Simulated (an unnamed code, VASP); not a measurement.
**SnTe: VASP beside the unnamed code**

One calculation is typed for both programs; each brings its own data sets. How far apart do they land? The cell is taken from a series of runs on this material, whose earlier steps may have relaxed, scaled, displaced or heated it; both programs get it as it stands.

Calculated with the unnamed code; plane waves, with VASP 6.6.1 beside it; LDA.

**1. The structure**

It takes space group Fm-3m (No. 225, cubic). Conventional cell: a = 7.408 Å, b = 7.408 Å, c = 7.408 Å, α = 90.00°, β = 90.00°, γ = 90.00°. Nearest to Sn lie 6 Te at 3.70 Å. Nearest to Te lie 6 Sn at 3.70 Å. Farther neighbours and most contacts between anions are not listed.

As a file:

```xyz
2
Lattice="0.0000 3.7042 3.7042 3.7042 0.0000 3.7042 3.7042 3.7042 0.0000" Properties=species:S:1:pos:R:3 pbc="T T T"
Sn    0.0000    0.0000    0.0000
Te    3.7042    3.7042    3.7042
```

**2. VASP: elastic constants, LDA, pair 1**

Elastic constants are differences of stresses under small strains, so they test the stress and the mesh.

Lines of VASP's logs that name or quote its potential files are left out.

Contents of INCAR:

```
SYSTEM = SnTe
PREC = Accurate
ENCUT = 500
EDIFF = 1E-08
NELM = 120
ISMEAR = 0
SIGMA = 0.01
LREAL = .FALSE.
ALGO = Normal
GGA = CA
NBANDS = 16
LORBIT = 11
LWAVE = .FALSE.
LCHARG = .FALSE.
ISIF = 3
IBRION = 6
NFREE = 2
POTIM = 0.015
NSW = 1
LASPH = .TRUE.
GGA_COMPAT = .FALSE.
EFERMI = MIDGAP
```

Contents of POSCAR:

```
SnTe
1.0
    0.0000000000      3.7041547052      3.7041547052
    3.7041547052      0.0000000000      3.7041547052
    3.7041547052      3.7041547052      0.0000000000
Sn Te
1 1
Direct
    0.0000000000      0.0000000000      0.0000000000
    0.5000000000      0.5000000000      0.5000000000
```

Contents of KPOINTS:

```
Automatic mesh
0
Gamma
1 1 1
0 0 0
```

Potentials, in the order of the species: Sn_d and Te (LDA family, release 64).

The run is started by

```sh
$ mpirun -np 2 vasp_std
```

Numbers of over 12 decimals in the logs are rounded to 6 here.

Output:

```text
[banner, memory and clock lines left out]
running    2 mpi-ranks, on    1 nodes
 distrk:  each k-point on    2 cores,    1 groups
 distr:  one band on    1 cores,    2 groups

 POSCAR found type information on POSCAR SnTe
 POSCAR found :  2 types and       2 ions
 LDA part: xc-table for (Slater(with rela. corr.)+CA(PZ))
 , standard interpolation
 POSCAR, INCAR and KPOINTS ok, starting setup
 FFT: planning ... GRIDC
 FFT: planning ... GRID_SOFT
 FFT: planning ... GRID
 WAVECAR not read
 entering main loop
       N       E                     dE             d eps       ncg     rms          rms(c)
DAV:   1     0.137898551677E+03    0.13790E+03   -0.97504E+03    32   0.120E+03
DAV:   2     0.540156490438E+01   -0.13250E+03   -0.12941E+03    40   0.276E+02
DAV:   3    -0.490086522865E+01   -0.10302E+02   -0.10289E+02    40   0.838E+01
DAV:   4    -0.520120002620E+01   -0.30033E+00   -0.30032E+00    32   0.163E+01
DAV:   5    -0.521812709397E+01   -0.16927E-01   -0.16926E-01    56   0.356E+00    0.451E+00
DAV:   6    -0.439175320418E+01    0.82637E+00   -0.49903E+00    40   0.689E+00    0.216E+00
DAV:   7    -0.439407818487E+01   -0.23250E-02   -0.22340E-01    48   0.273E+00    0.113E+00
DAV:   8    -0.440133172114E+01   -0.72535E-02   -0.10263E-02    48   0.696E-01    0.522E-01
DAV:   9    -0.440796251015E+01   -0.66308E-02   -0.34552E-03    48   0.371E-01    0.156E-01
DAV:  10    -0.440836109574E+01   -0.39859E-03   -0.61458E-04    48   0.143E-01    0.603E-02
DAV:  11    -0.440854738014E+01   -0.18628E-03   -0.20795E-04    48   0.958E-02    0.154E-02
DAV:  12    -0.440855410459E+01   -0.67245E-05   -0.42039E-05    48   0.388E-02    0.766E-03
DAV:  13    -0.440855640479E+01   -0.23002E-05   -0.30772E-06    48   0.987E-03    0.377E-03
DAV:  14    -0.440855659755E+01   -0.19276E-06   -0.87877E-07    56   0.678E-03    0.394E-03
DAV:  15    -0.440855659427E+01    0.32796E-08   -0.42237E-08    48   0.859E-04
   1 F= -.44085566E+01 E0= -.44085566E+01  d E =0.000000E+00
[... from here on, the cycles between the ionic steps are left out ...]
   2 F= -.44062156E+01 E0= -.44062156E+01  d E =0.000000E+00
   3 F= -.44046989E+01 E0= -.44046989E+01  d E =0.000000E+00
   8 F= -.44082687E+01 E0= -.44082687E+01  d E =0.000000E+00
   9 F= -.44082688E+01 E0= -.44082688E+01  d E =0.000000E+00
  10 F= -.44082687E+01 E0= -.44082687E+01  d E =0.000000E+00
  11 F= -.44082688E+01 E0= -.44082688E+01  d E =0.000000E+00
  12 F= -.44082687E+01 E0= -.44082687E+01  d E =0.000000E+00
  13 F= -.44082688E+01 E0= -.44082688E+01  d E =0.000000E+00
  14 F= -.44084934E+01 E0= -.44084934E+01  d E =0.000000E+00
  15 F= -.44084934E+01 E0= -.44084934E+01  d E =0.000000E+00
  16 F= -.44084995E+01 E0= -.44084995E+01  d E =0.000000E+00
 Finite differences progress:
  Degree of freedom:   8/  8
  Displacement:        1/  2
  Total:              15/ 16
 bond charge predicted
       N       E                     dE             d eps       ncg     rms          rms(c)
DAV:   1    -0.440769898125E+01    0.80054E-03   -0.49882E-01    32   0.217E+00    0.277E-01
DAV:   2    -0.440857299664E+01   -0.87402E-03   -0.97824E-03    32   0.461E-01    0.944E-02
DAV:   3    -0.440852668261E+01    0.46314E-04   -0.20689E-04    40   0.714E-02    0.713E-02
DAV:   4    -0.440849775354E+01    0.28929E-04   -0.16135E-04    40   0.467E-02    0.258E-02
DAV:   5    -0.440849955590E+01   -0.18024E-05   -0.19904E-05    32   0.189E-02    0.474E-03
DAV:   6    -0.440849951486E+01    0.41045E-07   -0.15653E-06    40   0.687E-03    0.646E-03
DAV:   7    -0.440849952245E+01   -0.75934E-08   -0.77553E-08    40   0.162E-03
  17 F= -.44084995E+01 E0= -.44084995E+01  d E =0.000000E+00
 Finite differences progress:
  Degree of freedom:   8/  8
  Displacement:        2/  2
  Total:              16/ 16
```

OUTCAR, selected parts (step 2):

```text
ion  position               nearest neighbor table
   1  0.000  0.000  0.000-   2 3.70   2 3.70   2 3.70   2 3.70   2 3.70   2 3.70
   2  0.500  0.500  0.500-   1 3.70   1 3.70   1 3.70   1 3.70   1 3.70   1 3.70

  LATTYP: Found a face centered cubic cell.
 ALAT       =     7.4083094104

 Subroutine GETGRP returns: Found 48 space group operations
 (whereof 48 operations were pure point group operations)

The static configuration has the point symmetry O_h .

 Found      1 irreducible k-points:

   k-points           NKPTS =      1   k-points in BZ     NKDIM =      1   number of bands    NBANDS=     16

   dimension x,y,z NGX =    40 NGY =   40 NGZ =   40
   dimension x,y,z NGXF=    80 NGYF=   80 NGZF=   80

   ENCUT  =  500.0 eV  36.75 Ry    6.06 a.u.   9.55  9.55  9.55*2*pi/ulx,y,z

   NELECT =      20.0000    total number of electrons

 k-points in reciprocal lattice and weights: Automatic mesh
   0.00000000  0.00000000  0.00000000       1.000

 average (electrostatic) potential at core
       1-105.0366       2 -91.5226

 E-fermi :   2.8482

 k-point     1 :       0.0000    0.0000    0.0000
  band No.  band energies     occupation
    ...
      6      -7.7763      2.00000
      7      -3.7947      2.00000
      8       1.2861      2.00000
      9       1.2866      2.00000
     10       1.2866      2.00000
     11       4.4099      0.00000
     12       4.4099      0.00000
     13       4.4106      0.00000
     14       7.5371      0.00000
     15       7.5373      0.00000
    ...

  Total        0.0349080      0.0326508      0.0326508      0.0000000     -0.0000000      0.0000000
  in kB        0.5502227      0.5146444      0.5146444      0.0000000     -0.0000000      0.0000000
  external PRESSURE =       0.5265038 kB  Pullay stress =       0.0000000 kB

  energy-cutoff  :      500.00
  volume of cell :      101.65
      direct lattice vectors                 reciprocal lattice vectors
     0.000000000  3.704154705  3.704154705    -0.134983563  0.134983563  0.134983563
     3.704154705  0.000000000  3.704154705     0.134983563 -0.134983563  0.134983563
     3.704154705  3.704154705  0.000000000     0.134983563  0.134983563 -0.134983563

 POSITION                                       TOTAL-FORCE (eV/Angst)
 -----------------------------------------------------------------------------------
      0.00000      0.00000      0.00000        -0.007680      0.000000      0.000000
      3.68915      3.70415      3.70415         0.007680      0.000000      0.000000
 -----------------------------------------------------------------------------------
    total drift:                                0.000015     -0.000000     -0.000000

  FREE ENERGIE OF THE ION-ELECTRON SYSTEM (eV)
  ---------------------------------------------------
  free  energy   TOTEN  =        -4.4084995224 eV

  energy  without entropy=       -4.4084995224  energy(sigma->0) =       -4.40849952

  SYMMETRIZED ELASTIC MODULI (kBar)
 Direction    XX          YY          ZZ          XY          YZ          ZX
 --------------------------------------------------------------------------------
 XX         432.8322     95.3303     95.3303     -0.0000      0.0000     -0.0000
 YY          95.3303    432.8322     95.3303     -0.0000      0.0000      0.0000
 ZZ          95.3303     95.3303    432.8322      0.0000     -0.0000     -0.0000
 XY          -0.0000     -0.0000      0.0000     40.2366      0.0000      0.0000
 YZ           0.0000      0.0000     -0.0000      0.0000     40.2366      0.0000
 ZX          -0.0000      0.0000     -0.0000      0.0000      0.0000     40.2366
 --------------------------------------------------------------------------------

 Eigenvectors and eigenvalues of the dynamical matrix
 ----------------------------------------------------

   1 f  =    1.440538 THz     9.051166 2PiTHz   48.051171 cm-1     5.957583 meV
             X         Y         Z           dx          dy          dz
      0.000000  0.000000  0.000000    -0.727186    0.000000    0.000000
      3.704155  3.704155  3.704155     0.686441    0.000000    0.000000

   2 f  =    1.440538 THz     9.051166 2PiTHz   48.051171 cm-1     5.957583 meV
             X         Y         Z           dx          dy          dz
      0.000000  0.000000  0.000000     0.000000   -0.727186   -0.000000
      3.704155  3.704155  3.704155     0.000000    0.686441    0.000000

   3 f  =    1.440538 THz     9.051166 2PiTHz   48.051171 cm-1     5.957583 meV
             X         Y         Z           dx          dy          dz
      0.000000  0.000000  0.000000     0.000000    0.000000   -0.727186
      3.704155  3.704155  3.704155     0.000000    0.000000    0.686441

   4 f/i=    0.015508 THz     0.097439 2PiTHz    0.517286 cm-1     0.064135 meV
             X         Y         Z           dx          dy          dz
      0.000000  0.000000  0.000000     0.000000    0.599348   -0.334638
      3.704155  3.704155  3.704155     0.000000    0.634924   -0.354501

   5 f/i=    0.015508 THz     0.097439 2PiTHz    0.517286 cm-1     0.064135 meV
             X         Y         Z           dx          dy          dz
      0.000000  0.000000  0.000000    -0.686441    0.000000    0.000000
      3.704155  3.704155  3.704155    -0.727186    0.000000    0.000000

   6 f/i=    0.015508 THz     0.097439 2PiTHz    0.517286 cm-1     0.064135 meV
             X         Y         Z           dx          dy          dz
      0.000000  0.000000  0.000000     0.000000    0.334638    0.599348
      3.704155  3.704155  3.704155     0.000000    0.354501    0.634924

 ELASTIC MODULI CONTR FROM IONIC RELAXATION (kBar)
 Direction    XX          YY          ZZ          XY          YZ          ZX
 --------------------------------------------------------------------------------
 XX           0.0000      0.0000      0.0000      0.0000      0.0000      0.0000
 YY           0.0000      0.0000      0.0000      0.0000      0.0000      0.0000
 ZZ           0.0000      0.0000      0.0000      0.0000      0.0000      0.0000
 XY           0.0000      0.0000      0.0000      0.0000      0.0000      0.0000
 YZ           0.0000      0.0000      0.0000      0.0000      0.0000      0.0000
 ZX           0.0000      0.0000      0.0000      0.0000      0.0000      0.0000
 --------------------------------------------------------------------------------

 TOTAL ELASTIC MODULI (kBar)
 Direction    XX          YY          ZZ          XY          YZ          ZX
 --------------------------------------------------------------------------------
 XX         432.8322     95.3303     95.3303     -0.0000      0.0000     -0.0000
 YY          95.3303    432.8322     95.3303     -0.0000      0.0000      0.0000
 ZZ          95.3303     95.3303    432.8322      0.0000     -0.0000     -0.0000
 XY          -0.0000     -0.0000      0.0000     40.2366      0.0000      0.0000
 YZ           0.0000      0.0000     -0.0000      0.0000     40.2366      0.0000
 ZX          -0.0000      0.0000     -0.0000      0.0000      0.0000     40.2366
 --------------------------------------------------------------------------------

 total charge
# of ion       s       p       d       tot
------------------------------------------
    1        1.340   0.691   9.917  11.948
    2        1.406   1.994   0.000   3.400
--------------------------------------------------
tot          2.747   2.685   9.917  15.348
```

CONTCAR:

```
SnTe
   1.00000000000000
     0.0000000000000000    3.7041547052000001    3.7041547052000001
     3.7041547052000001    0.0000000000000000    3.7041547052000001
     3.7041547052000001    3.7041547052000001    0.0000000000000000
  Sn              Te
     1     1
Direct
     0.0000000000000000    0.0000000000000000    0.0000000000000000
     0.5020247534449549    0.4979752465550449    0.4979752465550449
```

The last energy, forces, stress and levels in OUTCAR belong to the last displaced cell, not to the cell of POSCAR.

Levels, forces or a CONTCAR printed for this step are those of its last displaced cell, not of the structure at rest.

(Continued in part 2 of 2.)

[Lines on the potential files, build, host, timing and source positions are cut from VASP's logs without a mark.]

[Logs are printed without paths, hosts, clocks, repeated set-up lines and the standing remarks that a program may print on its own settings, such as how far it seeks lower states.]

[Hosts, paths, dates, database ids (printed as entryN), source tags and the programs' standing remarks are cut or masked in the printed files.]

[VASP runs that did not converge can be left out without a line of their own.]
